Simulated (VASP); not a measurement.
# A VASP study of NbN (PBEsol): structure first, properties next, part 2 of 2

What structure does NbN take at this level, and what are its properties? The start is a cell from a database of measured crystal structures.

VASP 6.6.1; PBEsol; plane waves and PAW (Nb_sv, N).

Still holding for the runs below: The k-mesh is coarse for a metal.

So far. Step 7 (Vibrations at Γ (PBEsol)): The three acoustic modes lie within 0.1 cm⁻¹ of zero, and all others are real. By the characters of their eigenvectors the optical modes sort into (cm⁻¹) Raman active: E2g 177; infrared active: E1u 459, A2u 632; silent: Bg 341, E2u 496, Bu 660. B labels carry no number here, since it depends on the setting of the axes. With a centre of inversion no mode is active in both. Step 8 (Volume scan with PBEsol, volume scale 0.94): The pressure here is 24.08 GPa.

### Step 9. Volume scan with PBEsol, volume scale 0.96

INCAR reads:

```
SYSTEM = NbN
PREC = Accurate
ENCUT = 520
EDIFF = 1E-06
NELM = 100
ISMEAR = 0
SIGMA = 0.05
LREAL = .FALSE.
ALGO = Normal
GGA = PS
NBANDS = 24
LASPH = .TRUE.
LORBIT = 11
LWAVE = .FALSE.
LCHARG = .FALSE.
KPAR = 4
ISIF = 2
```

POSCAR reads:

```
NbN
1.0
    2.9166401889      0.0000000000      0.0000000000
   -1.4583200945      2.5258844972      0.0000000000
    0.0000000000      0.0000000000      5.4357334997
Nb N
2 2
Direct
    0.3333333333      0.6666666667      0.2500000000
    0.6666666667      0.3333333333      0.7500000000
    0.0000000000      0.0000000000      0.0000000000
    0.0000000000      0.0000000000      0.5000000000
```

KPOINTS reads:

```
Automatic mesh
0
Gamma
9 9 4
0 0 0
```

The projector-augmented-wave data sets are Nb_sv and N (PBE family, release 64).

On the command line:

```sh
> mpirun -np 4 vasp_std
```

Run time: 9.2 s. Hardware: 4 MPI ranks of Intel Xeon Platinum 8488C (Sapphire Rapids), shared host; peak memory 0.65 GiB; 34 s of CPU time.

This step gave:

```yaml
free_energy_toten: -44.34 eV
energy_at_zero_smearing: -44.34 eV
fermi_energy: 14.46 eV
pressure: 15.06 GPa
```

The pressure falls from 24.08 to 15.06 GPa.

The run ends at a pressure of 15.06 GPa.

### Step 10. Volume scan with PBEsol, volume scale 0.98

INCAR is that of step 9.

POSCAR reads:

```
NbN
1.0
    2.9367555844      0.0000000000      0.0000000000
   -1.4683777923      2.5433049408      0.0000000000
    0.0000000000      0.0000000000      5.4732225016
Nb N
2 2
Direct
    0.3333333333      0.6666666667      0.2500000000
    0.6666666667      0.3333333333      0.7500000000
    0.0000000000      0.0000000000      0.0000000000
    0.0000000000      0.0000000000      0.5000000000
```

KPOINTS is that of step 9.

On the command line:

```sh
> mpirun -np 4 vasp_std
```

The job ended after 12 s (4 MPI ranks; peak memory 0.67 GiB; 46 s of CPU time).

The pressure falls from 15.06 to 7.12 GPa.

The run ends at a pressure of 7.12 GPa.

### Step 11. Volume scan with PBEsol, volume scale 1

INCAR is that of step 10.

POSCAR reads:

```
NbN
1.0
    2.9565991295      0.0000000000      0.0000000000
   -1.4782995648      2.5604899549      0.0000000000
    0.0000000000      0.0000000000      5.5102048565
Nb N
2 2
Direct
    0.3333333333      0.6666666667      0.2500000000
    0.6666666667      0.3333333333      0.7500000000
    0.0000000000      0.0000000000      0.0000000000
    0.0000000000      0.0000000000      0.5000000000
```

KPOINTS is that of step 10.

On the command line:

```sh
> mpirun -np 4 vasp_std
```

Run time: 10 s. Hardware: 4 MPI ranks; peak memory 0.67 GiB; 38 s of CPU time.

The pressure falls from 7.12 to -0.11 GPa, so it vanishes between these two volumes.

### Step 12. Volume scan with PBEsol, volume scale 1.02

INCAR is that of step 11.

POSCAR reads:

```
NbN
1.0
    2.9761798268      0.0000000000      0.0000000000
   -1.4880899135      2.5774473362      0.0000000000
    0.0000000000      0.0000000000      5.5466973429
Nb N
2 2
Direct
    0.3333333333      0.6666666667      0.2500000000
    0.6666666667      0.3333333333      0.7500000000
    0.0000000000      0.0000000000      0.0000000000
    0.0000000000      0.0000000000      0.5000000000
```

KPOINTS is that of step 11.

On the command line:

```sh
> mpirun -np 4 vasp_std
```

Elapsed: 9.8 s, on 4 MPI ranks; peak memory 0.66 GiB.

The pressure falls from -0.11 to -6.56 GPa.

The run ends at a pressure of -6.56 GPa.

### Step 13. Volume scan with PBEsol, volume scale 1.04

INCAR is that of step 12.

POSCAR reads:

```
NbN
1.0
    2.9955062114      0.0000000000      0.0000000000
   -1.4977531057      2.5941844762      0.0000000000
    0.0000000000      0.0000000000      5.5827158673
Nb N
2 2
Direct
    0.3333333333      0.6666666667      0.2500000000
    0.6666666667      0.3333333333      0.7500000000
    0.0000000000      0.0000000000      0.0000000000
    0.0000000000      0.0000000000      0.5000000000
```

KPOINTS is that of step 12.

On the command line:

```sh
> mpirun -np 4 vasp_std
```

The job ended after 9.6 s (4 MPI ranks; peak memory 0.67 GiB).

The pressure falls from -6.56 to -12.40 GPa.

The run ends at a pressure of -12.40 GPa.

### Step 14. Volume scan with PBEsol, volume scale 1.06

INCAR is that of step 13.

POSCAR reads:

```
NbN
1.0
    3.0145863832      0.0000000000      0.0000000000
   -1.5072931917      2.6107083897      0.0000000000
    0.0000000000      0.0000000000      5.6182755259
Nb N
2 2
Direct
    0.3333333333      0.6666666667      0.2500000000
    0.6666666667      0.3333333333      0.7500000000
    0.0000000000      0.0000000000      0.0000000000
    0.0000000000      0.0000000000      0.5000000000
```

KPOINTS is that of step 13.

On the command line:

```sh
> mpirun -np 4 vasp_std
```

The job ended after 8.8 s (4 MPI ranks; peak memory 0.68 GiB; 33 s of CPU time).

The pressure falls from -12.40 to -17.63 GPa.

The run ends at a pressure of -17.63 GPa.

### Step 15. Fit for PBEsol

This step: Birch-Murnaghan fit, PBEsol; plane waves and PAW (VASP 6.6.1).

Derived from the runs above.

Numbers from this step:

```
pressure derivative of the bulk modulus : 4.325
r.m.s. error of the fit                 : 3.78e-6 eV/atom
minimum inside the sampled range        : yes
bulk modulus                            : 341.9 GPa
equilibrium volume of the fit           : 10.43 Å³/atom
```

Table of energy above the fitted minimum by volume:

| volume (Å³/atom) | energy above the fitted minimum (eV/atom) |
| --- | --- |
| 9.803 | 0.0451 |
| 10.011 | 0.0194 |
| 10.220 | 0.00474 |
| 10.428 | -3.9e-6 |
| 10.637 | 0.00418 |
| 10.846 | 0.0164 |
| 11.054 | 0.0358 |

The fitted volume lies +0.03 % from the relaxed one.

### Step 16. Volume scan with PBEsol, volume scale 0.94 (run 2)

This step: PBEsol; plane waves and PAW (Nb_sv, N) (VASP 6.6.1).

INCAR is that of step 14.

POSCAR reads:

```
NbN
1.0
    2.8962434363      0.0000000000      0.0000000000
   -1.4481217182      2.5082203913      0.0000000000
    0.0000000000      0.0000000000      5.3977201336
Nb N
2 2
Direct
    0.3333333333      0.6666666667      0.2500000000
    0.6666666667      0.3333333333      0.7500000000
    0.0000000000      0.0000000000      0.0000000000
    0.0000000000      0.0000000000      0.5000000000
```

KPOINTS is that of step 14.

On the command line:

```sh
> mpirun -np 4 vasp_std
```

Elapsed: 10 s, on 4 MPI ranks; peak memory 0.65 GiB.

The pressure here is 24.08 GPa.

The run ends at a pressure of 24.08 GPa.

### Step 17. Volume scan with PBEsol, volume scale 0.96 (run 2)

INCAR is that of step 16.

POSCAR reads:

```
NbN
1.0
    2.9166401889      0.0000000000      0.0000000000
   -1.4583200945      2.5258844972      0.0000000000
    0.0000000000      0.0000000000      5.4357334997
Nb N
2 2
Direct
    0.3333333333      0.6666666667      0.2500000000
    0.6666666667      0.3333333333      0.7500000000
    0.0000000000      0.0000000000      0.0000000000
    0.0000000000      0.0000000000      0.5000000000
```

KPOINTS is that of step 16.

On the command line:

```sh
> mpirun -np 4 vasp_std
```

It took 7.2 s on 4 MPI ranks; peak memory 0.66 GiB; 26 s of CPU time.

The pressure falls from 24.08 to 15.06 GPa.

The run ends at a pressure of 15.06 GPa.

### Step 18. Volume scan with PBEsol, volume scale 0.98 (run 2)

INCAR is that of step 17.

POSCAR reads:

```
NbN
1.0
    2.9367555844      0.0000000000      0.0000000000
   -1.4683777923      2.5433049408      0.0000000000
    0.0000000000      0.0000000000      5.4732225016
Nb N
2 2
Direct
    0.3333333333      0.6666666667      0.2500000000
    0.6666666667      0.3333333333      0.7500000000
    0.0000000000      0.0000000000      0.0000000000
    0.0000000000      0.0000000000      0.5000000000
```

KPOINTS is that of step 17.

On the command line:

```sh
> mpirun -np 4 vasp_std
```

Run time: 8 s. Hardware: 4 MPI ranks; peak memory 0.68 GiB.

The pressure falls from 15.06 to 7.12 GPa.

The run ends at a pressure of 7.12 GPa.

### Step 19. Volume scan with PBEsol, volume scale 1 (run 2)

INCAR is that of step 18.

POSCAR reads:

```
NbN
1.0
    2.9565991295      0.0000000000      0.0000000000
   -1.4782995648      2.5604899549      0.0000000000
    0.0000000000      0.0000000000      5.5102048565
Nb N
2 2
Direct
    0.3333333333      0.6666666667      0.2500000000
    0.6666666667      0.3333333333      0.7500000000
    0.0000000000      0.0000000000      0.0000000000
    0.0000000000      0.0000000000      0.5000000000
```

KPOINTS is that of step 18.

On the command line:

```sh
> mpirun -np 4 vasp_std
```

It took 7.6 s on 4 MPI ranks; peak memory 0.67 GiB.

The pressure falls from 7.12 to -0.11 GPa, so it vanishes between these two volumes.

### Step 20. Volume scan with PBEsol, volume scale 1.02 (run 2)

INCAR is that of step 19.

POSCAR reads:

```
NbN
1.0
    2.9761798268      0.0000000000      0.0000000000
   -1.4880899135      2.5774473362      0.0000000000
    0.0000000000      0.0000000000      5.5466973429
Nb N
2 2
Direct
    0.3333333333      0.6666666667      0.2500000000
    0.6666666667      0.3333333333      0.7500000000
    0.0000000000      0.0000000000      0.0000000000
    0.0000000000      0.0000000000      0.5000000000
```

KPOINTS is that of step 19.

On the command line:

```sh
> mpirun -np 4 vasp_std
```

It took 7.2 s on 4 MPI ranks; peak memory 0.67 GiB.

The pressure falls from -0.11 to -6.56 GPa.

The run ends at a pressure of -6.56 GPa.

### Step 21. Volume scan with PBEsol, volume scale 1.04 (run 2)

INCAR is that of step 20.

POSCAR reads:

```
NbN
1.0
    2.9955062114      0.0000000000      0.0000000000
   -1.4977531057      2.5941844762      0.0000000000
    0.0000000000      0.0000000000      5.5827158673
Nb N
2 2
Direct
    0.3333333333      0.6666666667      0.2500000000
    0.6666666667      0.3333333333      0.7500000000
    0.0000000000      0.0000000000      0.0000000000
    0.0000000000      0.0000000000      0.5000000000
```

KPOINTS is that of step 20.

On the command line:

```sh
> mpirun -np 4 vasp_std
```

Wall time 7 s (4 MPI ranks); peak memory 0.67 GiB; 26 s of CPU time.

The pressure falls from -6.56 to -12.40 GPa.

The run ends at a pressure of -12.40 GPa.

### Step 22. Volume scan with PBEsol, volume scale 1.06 (run 2)

INCAR is that of step 21.

POSCAR reads:

```
NbN
1.0
    3.0145863832      0.0000000000      0.0000000000
   -1.5072931917      2.6107083897      0.0000000000
    0.0000000000      0.0000000000      5.6182755259
Nb N
2 2
Direct
    0.3333333333      0.6666666667      0.2500000000
    0.6666666667      0.3333333333      0.7500000000
    0.0000000000      0.0000000000      0.0000000000
    0.0000000000      0.0000000000      0.5000000000
```

KPOINTS is that of step 21.

On the command line:

```sh
> mpirun -np 4 vasp_std
```

Run time: 7 s. Hardware: 4 MPI ranks; peak memory 0.68 GiB.

The pressure falls from -12.40 to -17.63 GPa.

The run ends at a pressure of -17.63 GPa.

### Step 23. Side by side

Times are for 4 MPI ranks of Intel Xeon Platinum 8488C (Sapphire Rapids), shared host. The runs compared:

```
no.  volume scale  energy above the lowest point (meV/atom)  pressure (GPa)   time  memory (GiB)
  1          0.94                                     45.12           24.08    8 s          0.64
  2          0.94                                     45.12           24.08   10 s          0.65
  3          0.96                                     19.41           15.06  9.2 s          0.65
  4          0.96                                     19.41           15.06  7.2 s          0.66
  5          0.98                                      4.74           7.115   12 s          0.67
  6          0.98                                      4.74           7.115    8 s          0.68
  7             1                                         0         -0.1073   10 s          0.67
  8             1                                         0         -0.1073  7.6 s          0.67
  9          1.02                                      4.19          -6.560  9.8 s          0.66
 10          1.02                                      4.19          -6.560  7.2 s          0.67
 11          1.04                                     16.39          -12.40  9.6 s          0.67
 12          1.04                                     16.39          -12.40    7 s          0.67
 13          1.06                                      35.8          -17.63  8.8 s          0.68
 14          1.06                                      35.8          -17.63    7 s          0.68
```

### Step 24. Fit for PBEsol

This step: Birch-Murnaghan fit, PBEsol; plane waves and PAW (VASP 6.6.1).

This step runs nothing: it gathers the runs above.

The energy above the fitted minimum by volume:

```csv
volume (Å³/atom),energy above the fitted minimum (eV/atom)
9.803,0.0451
10.011,0.0194
10.220,0.00474
10.428,-3.9e-6
10.637,0.00418
10.846,0.0164
11.054,0.0358
```

The fitted volume lies +0.03 % from the relaxed one.

### Step 25. Outcome

* relaxed volume: 10.43 Å³/atom
* relaxed conventional cell a, b, c: 2.957, 2.957, 5.510 Å; angles 90.0, 90.0, 120.0°
* space group after relaxing, within 0.02 Å: P6_3/mmc (No. 194)
* band gap: none, a metal
* DOS at the Fermi level: 0.766 states/eV/cell
* highest zone-centre mode: 660 cm⁻¹
* bulk modulus from the fit: 342 GPa
* volume from the fit: 10.4 Å³/atom

With PBEsol, NbN relaxes to 10.43 Å³/atom in space group P6_3/mmc (held by the symmetry of the run), comes out as a metal and has a bulk modulus of 342 GPa at fixed shape and positions, an upper bound. Against the listed cell the volume lies -1.2 % (a -0.4 %, c -0.5 %). Band structure (PBEsol): Of the bands kept, 2 cross the Fermi level on this path. Vibrations at Γ (PBEsol): The highest mode in this list at Γ, 660.2 cm⁻¹, is mostly motion of N (100 % of the kinetic energy). The scan held shape and positions, so its modulus is an upper bound, and a miss against the measured one is not the functional's alone. Spin-orbit coupling is left out; it would split some degenerate bands. The k-sampling is coarse for a metal, so the Fermi level, pressures and the shape of the cell carry errors. Modes at Γ alone can't show that the crystal is stable at other wave vectors. No search among competing phases was made, and a listed structure need not be the one stable at ambient conditions. All values are for a static lattice at zero temperature.

[Lines on the potential files, build, host, timing and source positions are cut from VASP's logs without a mark.]

[Logs are printed without paths, hosts, clocks, repeated set-up lines and the standing remarks that a program may print on its own settings, such as how far it seeks lower states.]

[Hosts, paths, dates, database ids (printed as entryN), source tags and the programs' standing remarks are cut or masked in the printed files.]

[A measured line is paired with the nearest computed mode of its activity, which favours agreement.]

[In band tables of VASP the shares of atoms and orbitals are scaled to a sum of 1 inside the atoms' spheres.]
